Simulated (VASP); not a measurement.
# VOs (P-6m2) in VASP: single point with PBE

Aim: the single point of VOs with PBE.

Everything below comes from runs of VASP 6.6.1. Logs are shortened: lines on timing, memory, paths and dates and some standing lists are left out, and cuts for length are marked.

## (1) The crystal as given

It takes space group P-6m2 (No. 187, hexagonal). Conventional cell: a = 2.763 Å, b = 2.763 Å, c = 4.258 Å, α = 90.00°, β = 90.00°, γ = 120.00°. V (site symmetry -6m2) has 6 Os at 2.66 Å and 6 V at 2.76 Å as nearest neighbours. Os (site symmetry -6m2) has 6 V at 2.66 Å and 6 Os at 2.76 Å as nearest neighbours.

The cell comes from a database or a generator and needn't be the stable form of this composition.

## (2) Single point, PBE, collinear spin, typed start

File INCAR:

```
ALGO     = Normal         # electronic algorithm
EDIFF    = 1E-6           # SCF threshold, eV
ENCUT    = 520            # plane-wave cutoff, eV
GGA      = PE             # functional
ISIF     = 2              # what is computed and relaxed
ISMEAR   = -1             # smearing method
ISPIN    = 2              # spin polarisation
ISYM     = 0            
LASPH    = True           # aspherical terms in the spheres
LCHARG   = True           # write CHGCAR
LELF     = True           # ELF
LMAXMIX  = 4              # l up to which the mixer works
LORBIT   = 11             # projections on sites
LREAL    = False          # projectors in reciprocal space
LVHAR    = True         
LWAVE    = False          # write WAVECAR
MAGMOM   = 1.5 0          # initial moments
NBANDS   = 22             # bands
NELM     = 150            # most SCF steps
PREC     = Accurate       # precision mode
SIGMA    = 0.05           # smearing width, eV
```

File KPOINTS:

```
Automatic mesh
0
Gamma
  10 10 6
  0.5 0.5 0.5
```

File POSCAR:

```
VOs
1.0
    2.7634120000      0.0000000000      0.0000000000
   -1.3817060000      2.3931850000      0.0000000000
    0.0000000000      0.0000000000      4.2580210000
V Os
1 1
Direct
    0.6666670000      0.3333330000      0.0000000000
    0.0000000000      0.0000000000      0.5000000000
```

Potentials or basis: VASP PAW PBE potentials, release 64 (V_sv, Os).

Command:

```console
> cat potpaw_PBE.64/V_sv/POTCAR potpaw_PBE.64/Os/POTCAR > POTCAR
> mpirun -np 1 vasp_std > vasp.out
```

OUTCAR:

```text
EDIFF = 1E-6
   ENCUT = 520
   GGA = PE
   ISIF = 2
   ISMEAR = -1
   ISPIN = 2
   ISYM = 0
   LASPH = True
   LORBIT = 11
   LREAL = False
   NELM = 150
   PREC = Accurate

 ion  position               nearest neighbor table
   1  0.667  0.333  0.000-   2 2.66   2 2.66   2 2.66   2 2.66   2 2.66   2 2.66
   2  0.000  0.000  0.500-   1 2.66   1 2.66   1 2.66   1 2.66   1 2.66   1 2.66

IMPORTANT INFORMATION: All symmetrisations will be switched off!
NOSYMM: (Re-)initialisation of all symmetry stuff for point group C_1.

----------------------------------------------------------------------------------------

                                     Primitive cell

  volume of cell :      28.1598

  direct lattice vectors                    reciprocal lattice vectors
     2.763412000  0.000000000  0.000000000     0.361871484  0.208926598  0.000000000
    -1.381706000  2.393185000  0.000000000     0.000000000  0.417853196  0.000000000
     0.000000000  0.000000000  4.258021000     0.000000000  0.000000000  0.234850885

  length of vectors
     2.763412000  2.763412006  4.258021000     0.417853197  0.417853196  0.234850885

  position of ions in fractional coordinates (direct lattice)
     0.666667000  0.333333000  0.000000000
     0.000000000  0.000000000  0.500000000

  ion indices of the primitive-cell ions
   primitive index   ion index
                 1           1
                 2           2

----------------------------------------------------------------------------------------

 KPOINTS: Automatic mesh

Automatic generation of k-mesh.
 Grid dimensions read from file:
 generate k-points for:   10   10    6

 Generating k-lattice:

  Cartesian coordinates                     Fractional coordinates (reciprocal lattice)
     0.036187148  0.020892660  0.000000000     0.100000000  0.000000000  0.000000000
     0.000000000  0.041785320  0.000000000     0.000000000  0.100000000  0.000000000
     0.000000000  0.000000000  0.039141814     0.000000000  0.000000000  0.166666667

  Length of vectors
     0.041785320  0.041785320  0.039141814

  Shift w.r.t. Gamma in fractional coordinates (k-lattice)
     0.500000000  0.500000000  0.500000000

 Subroutine IBZKPT returns following result:
 ===========================================

 Found    900 irreducible k-points:

 Following reciprocal coordinates:
            Coordinates               Weight
  0.050000  0.050000  0.083333      2.000000
 -0.050000  0.100000  0.083333      2.000000
 -0.100000  0.050000  0.083333      2.000000
 -0.050000 -0.050000  0.083333      2.000000
  0.050000 -0.100000  0.083333      2.000000
  0.100000 -0.050000  0.083333      2.000000
[... 16 lines left out ...]
  0.050000 -0.300000  0.083333      2.000000
  0.300000 -0.250000  0.083333      2.000000
 [... further k-points ...]
   k-points           NKPTS =    900   k-points in BZ     NKDIM =    900   number of bands    NBANDS=     22
   number of dos      NEDOS =    301   number of ions     NIONS =      2
   total plane-waves  NPLWV =  18432
   dimension x,y,z NGX =    24 NGY =   24 NGZ =   32
   dimension x,y,z NGXF=    48 NGYF=   48 NGZF=   64
   ions per type =               1   1
   NGX,Y,Z   is equivalent  to a cutoff of  14.44, 14.44, 12.49 a.u.
   NGXF,Y,Z  is equivalent  to a cutoff of  28.88, 28.88, 24.99 a.u.
 SYSTEM =  unknown system
   PREC   = accura    normal or accurate (medium, high low for compatibility)
   ISTART =      0    job   : 0-new  1-cont  2-samecut
   ICHARG =      2    charge: 1-file 2-atom 10-const
   ISPIN  =      2    spin polarized calculation?
   LNONCOLLINEAR =      F non collinear calculations
   LSORBIT =      F    spin-orbit coupling
   LASPH  =      T    aspherical Exc in radial PAW
   ENCUT  =  520.0 eV  38.22 Ry    6.18 a.u.   5.14  5.14  7.92*2*pi/ulx,y,z
   NELM   =    150;   NELMIN=  2; NELMDL= -5     # of ELM steps
   EDIFF  = 0.1E-05   stopping-criterion for ELM
   LREAL  =      F    real-space projection
   EDIFFG = 0.1E-04   stopping-criterion for IOM
   NSW    =      0    number of steps for IOM
   IBRION =     -1    ionic relax: 0-MD 1-quasi-New 2-CG
   NFREE  =      0    steps in history (QN), initial steepest desc. (CG)
   ISIF   =      2    stress and relaxation
   ISYM   =      0    0-nonsym 1-usesym 2-fastsym
   POTIM  = 0.5000    time-step for ionic-motion
   TEBEG  =    0.0;   TEEND  =   0.0 temperature during run
   PSTRESS=    0.0 pullay stress
   NELECT =      21.0000    total number of electrons
   NUPDOWN=      -1.0000    fix difference up-down
   EMIN   =  10.00;   EMAX   =-10.00  energy-range for DOS
   EFERMI =   0.00;   METHOD = LEGACY
   ISMEAR =    -1;   SIGMA  =   0.05  broadening in eV -4-tet -1-fermi 0-gaus
   EFERMI_NEDOS =   21; number of points for ismear=-14 and -15
   IALGO  =     38    algorithm
   IMIX   =      4    mixing-type and parameters
     AMIX     =   0.40;   BMIX     =  1.00
     AMIX_MAG =   1.60;   BMIX_MAG =  1.00
  volume/ion in A,a.u.               =      14.08        95.02
  Fermi-wavevector in a.u.,A,eV,Ry     =   1.484584  2.805456 29.987088  2.203989
  Thomas-Fermi vector in A             =   2.598102
   LORBIT       =     11    0 simple, 1 ext, 2 COOP (PROOUT), +10 PAW based schemes
   GGA     = PE    functional components
   LHFCALC =     F    Hartree Fock is set to
   AEXX    =    0.0000 exact exchange contribution
   IVDW    =     0    specifies the selected vdW correction
   LEPSILON=     F    determine dielectric tensor
   LRPA    =     F    only Hartree local field effects (RPA)
 spin polarized calculation
  energy-cutoff  :      520.00
  volume of cell :       28.16
 maximum number of plane-waves:       771
 NGX is ok and might be reduce to    24
   NGX = 11   NGY = 11   NGZ = 15

 number of electron      20.9999997 magnetization       0.6779944

 Free energy of the ion-electron system (eV)
  ---------------------------------------------------
  ext. energy  EPLUGINS =         0.00000000
  ---------------------------------------------------
  free energy    TOTEN  =       -20.26176919 eV

  energy without entropy =      -20.23864428  energy(sigma->0) =      -20.25020673

 E-fermi :   9.1783     XC(G=0): -13.3319

 val. band max:        9.1762012358   @ k =   0.1500   0.1000   0.0833
 cond. band min:       9.1809607587   @ k =  -0.1500   0.3500  -0.2500
 fundamental gap:      0.0047595229
 Fermi energy:         9.1783194053

 spin component 1

 k-point     1 :       0.0500    0.0500    0.0833
  band No.  band energies     occupation
      1     -55.1436      1.00000
      2     -28.9635      1.00000
      3     -28.7681      1.00000
      4     -28.7399      1.00000
      5       0.5642      1.00000
      6       3.9478      1.00000
[... 14 lines left out ...]
     21      29.1253      0.00000
     22      29.7287      0.00000

 k-point     2 :      -0.0500    0.1000    0.0833
  band No.  band energies     occupation
      1     -55.1436      1.00000
      2     -28.9635      1.00000
      3     -28.7681      1.00000
      4     -28.7399      1.00000
      5       0.5642      1.00000
      6       3.9478      1.00000
[... 14 lines left out ...]
     21      29.1253      0.00000
     22      29.7287      0.00000

 k-point     3 :      -0.1000    0.0500    0.0833
  band No.  band energies     occupation
      1     -55.1436      1.00000
      2     -28.9635      1.00000
      3     -28.7681      1.00000
      4     -28.7399      1.00000
      5       0.5642      1.00000
      6       3.9478      1.00000
[... 14 lines left out ...]
     21      29.1253      0.00000
     22      29.7287      0.00000
[... 476 lines left out ...]
 k-point    23 :       0.0500   -0.3000    0.0833
  band No.  band energies     occupation
      1     -55.1009      1.00000
      2     -29.0263      1.00000
      3     -28.9314      1.00000
      4     -28.8040      1.00000
      5       2.6517      1.00000
      6       4.7682      1.00000
[... 14 lines left out ...]
     21      28.0151      0.00000
     22      29.7425      0.00000

 k-point    24 :       0.3000   -0.2500    0.0833
  band No.  band energies     occupation
      1     -55.1009      1.00000
      2     -29.0263      1.00000
      3     -28.9314      1.00000
      4     -28.8040      1.00000
      5       2.6517      1.00000
      6       4.7682      1.00000
[... 14 lines left out ...]
     21      28.0151      0.00000
     22      29.7425      0.00000

 [... further k-points ...]

 spin component 2

 k-point     1 :       0.0500    0.0500    0.0833
  band No.  band energies     occupation
      1     -54.5826      1.00000
      2     -28.4655      1.00000
      3     -28.1818      1.00000
      4     -28.1535      1.00000
      5       0.6908      1.00000
      6       4.1363      1.00000
[... 14 lines left out ...]
     21      29.3285      0.00000
     22      29.9484      0.00000

 k-point     2 :      -0.0500    0.1000    0.0833
  band No.  band energies     occupation
      1     -54.5826      1.00000
      2     -28.4655      1.00000
      3     -28.1818      1.00000
      4     -28.1535      1.00000
      5       0.6908      1.00000
      6       4.1363      1.00000
[... 14 lines left out ...]
     21      29.3285      0.00000
     22      29.9484      0.00000

 k-point     3 :      -0.1000    0.0500    0.0833
  band No.  band energies     occupation
      1     -54.5826      1.00000
      2     -28.4655      1.00000
      3     -28.1818      1.00000
      4     -28.1535      1.00000
      5       0.6908      1.00000
      6       4.1363      1.00000
[... 14 lines left out ...]
     21      29.3285      0.00000
     22      29.9484      0.00000
[... 476 lines left out ...]
 k-point    23 :       0.0500   -0.3000    0.0833
  band No.  band energies     occupation
      1     -54.5399      1.00000
      2     -28.4414      1.00000
      3     -28.4326      1.00000
      4     -28.2176      1.00000
      5       2.7802      1.00000
      6       4.9102      1.00000
[... 14 lines left out ...]
     21      28.1910      0.00000
     22      29.8802      0.00000

 k-point    24 :       0.3000   -0.2500    0.0833
  band No.  band energies     occupation
      1     -54.5399      1.00000
      2     -28.4414      1.00000
      3     -28.4326      1.00000
      4     -28.2176      1.00000
      5       2.7802      1.00000
      6       4.9102      1.00000
[... 14 lines left out ...]
     21      28.1910      0.00000
     22      29.8802      0.00000

 [... further k-points ...]

------------------------ aborting loop because EDIFF is reached ----------------------------------------

  FORCE on cell =-STRESS in cart. coord.  units (eV):
  Direction    XX          YY          ZZ          XY          YZ          ZX
  --------------------------------------------------------------------------------------
  -------------------------------------------------------------------------------------
  Total       -0.0821576     -0.0821611     -0.2066328     -0.0000026     -0.0000000     -0.0000000
  in kB       -4.6744316     -4.6746279    -11.7565552     -0.0001473     -0.0000008     -0.0000024
  external PRESSURE =      -7.0352049 kB  Pullay stress =       0.0000000 kB

 VOLUME and BASIS-vectors are now :
 -----------------------------------------------------------------------------
  energy-cutoff  :      520.00
  volume of cell :       28.16
      direct lattice vectors                 reciprocal lattice vectors
     2.763412000  0.000000000  0.000000000     0.361871484  0.208926598  0.000000000
    -1.381706000  2.393185000  0.000000000     0.000000000  0.417853196  0.000000000
     0.000000000  0.000000000  4.258021000     0.000000000  0.000000000  0.234850885

 POSITION                                       TOTAL-FORCE (eV/Angst)
 -----------------------------------------------------------------------------------
      1.38171      0.79773      0.00000        -0.000001      0.000001     -0.000000
      0.00000      0.00000      2.12901         0.000001     -0.000001      0.000000
 -----------------------------------------------------------------------------------
    total drift:                                0.000000     -0.000000      0.000000

  FREE ENERGIE OF THE ION-ELECTRON SYSTEM (eV)
  ---------------------------------------------------
  free  energy   TOTEN  =       -20.2617691903 eV

  energy  without entropy=      -20.2386442754  energy(sigma->0) =      -20.25020673

 total charge

# of ion       s       p       d       tot
------------------------------------------
    1        2.319   6.229   3.058  11.606
    2        0.689   0.665   6.047   7.401
--------------------------------------------------
tot          3.008   6.894   9.105  19.007

 magnetization (x)

# of ion       s       p       d       tot
------------------------------------------
    1        0.009   0.022   0.564   0.596
    2       -0.003   0.026  -0.037  -0.014
--------------------------------------------------
tot          0.006   0.048   0.527   0.582
```

Wall time 10 min (1 thread of AMD EPYC 9R45 (Zen 5), shared host); peak memory 0.83 GiB.

Results:

```yaml
Free_energy: -20.2618 eV
Pressure: -0.7 GPa
Band_gap_on_the_k_mesh: none (metal or under the smearing width)
Net_moment: 0.68 μB per cell
Site_moments: V +0.60; Os -0.01 μB
Valence_electrons_inside_the_program's_atomic_spheres: V 11.61; Os 7.40
```

Stress tensor (GPa, compression positive):
```
-0.47  0.00  0.00
 0.00 -0.47  0.00
 0.00  0.00 -1.18
```

Levels at points of the mesh, in eV from the Fermi level:
Spin up:
```
           k point  band 9  band 10  band 11  band 12  band 13  band 14
(0.05, 0.05, 0.08)   -0.80    -0.47    -0.32     0.12     0.29     0.46
```
Spin down:
| k point | band 6 | band 7 | band 8 | band 9 | band 10 | band 11 | band 12 | band 13 | band 14 | band 15 |
| --- | --- | --- | --- | --- | --- | --- | --- | --- | --- | --- |
| (0.05, 0.05, 0.08) | -5.04 | -2.31 | -1.80 | -0.71 | -0.22 | -0.01 | 0.63 | 0.76 | 0.86 | 2.84 |

Spin-orbit coupling is left out, which matters for the levels of Os.
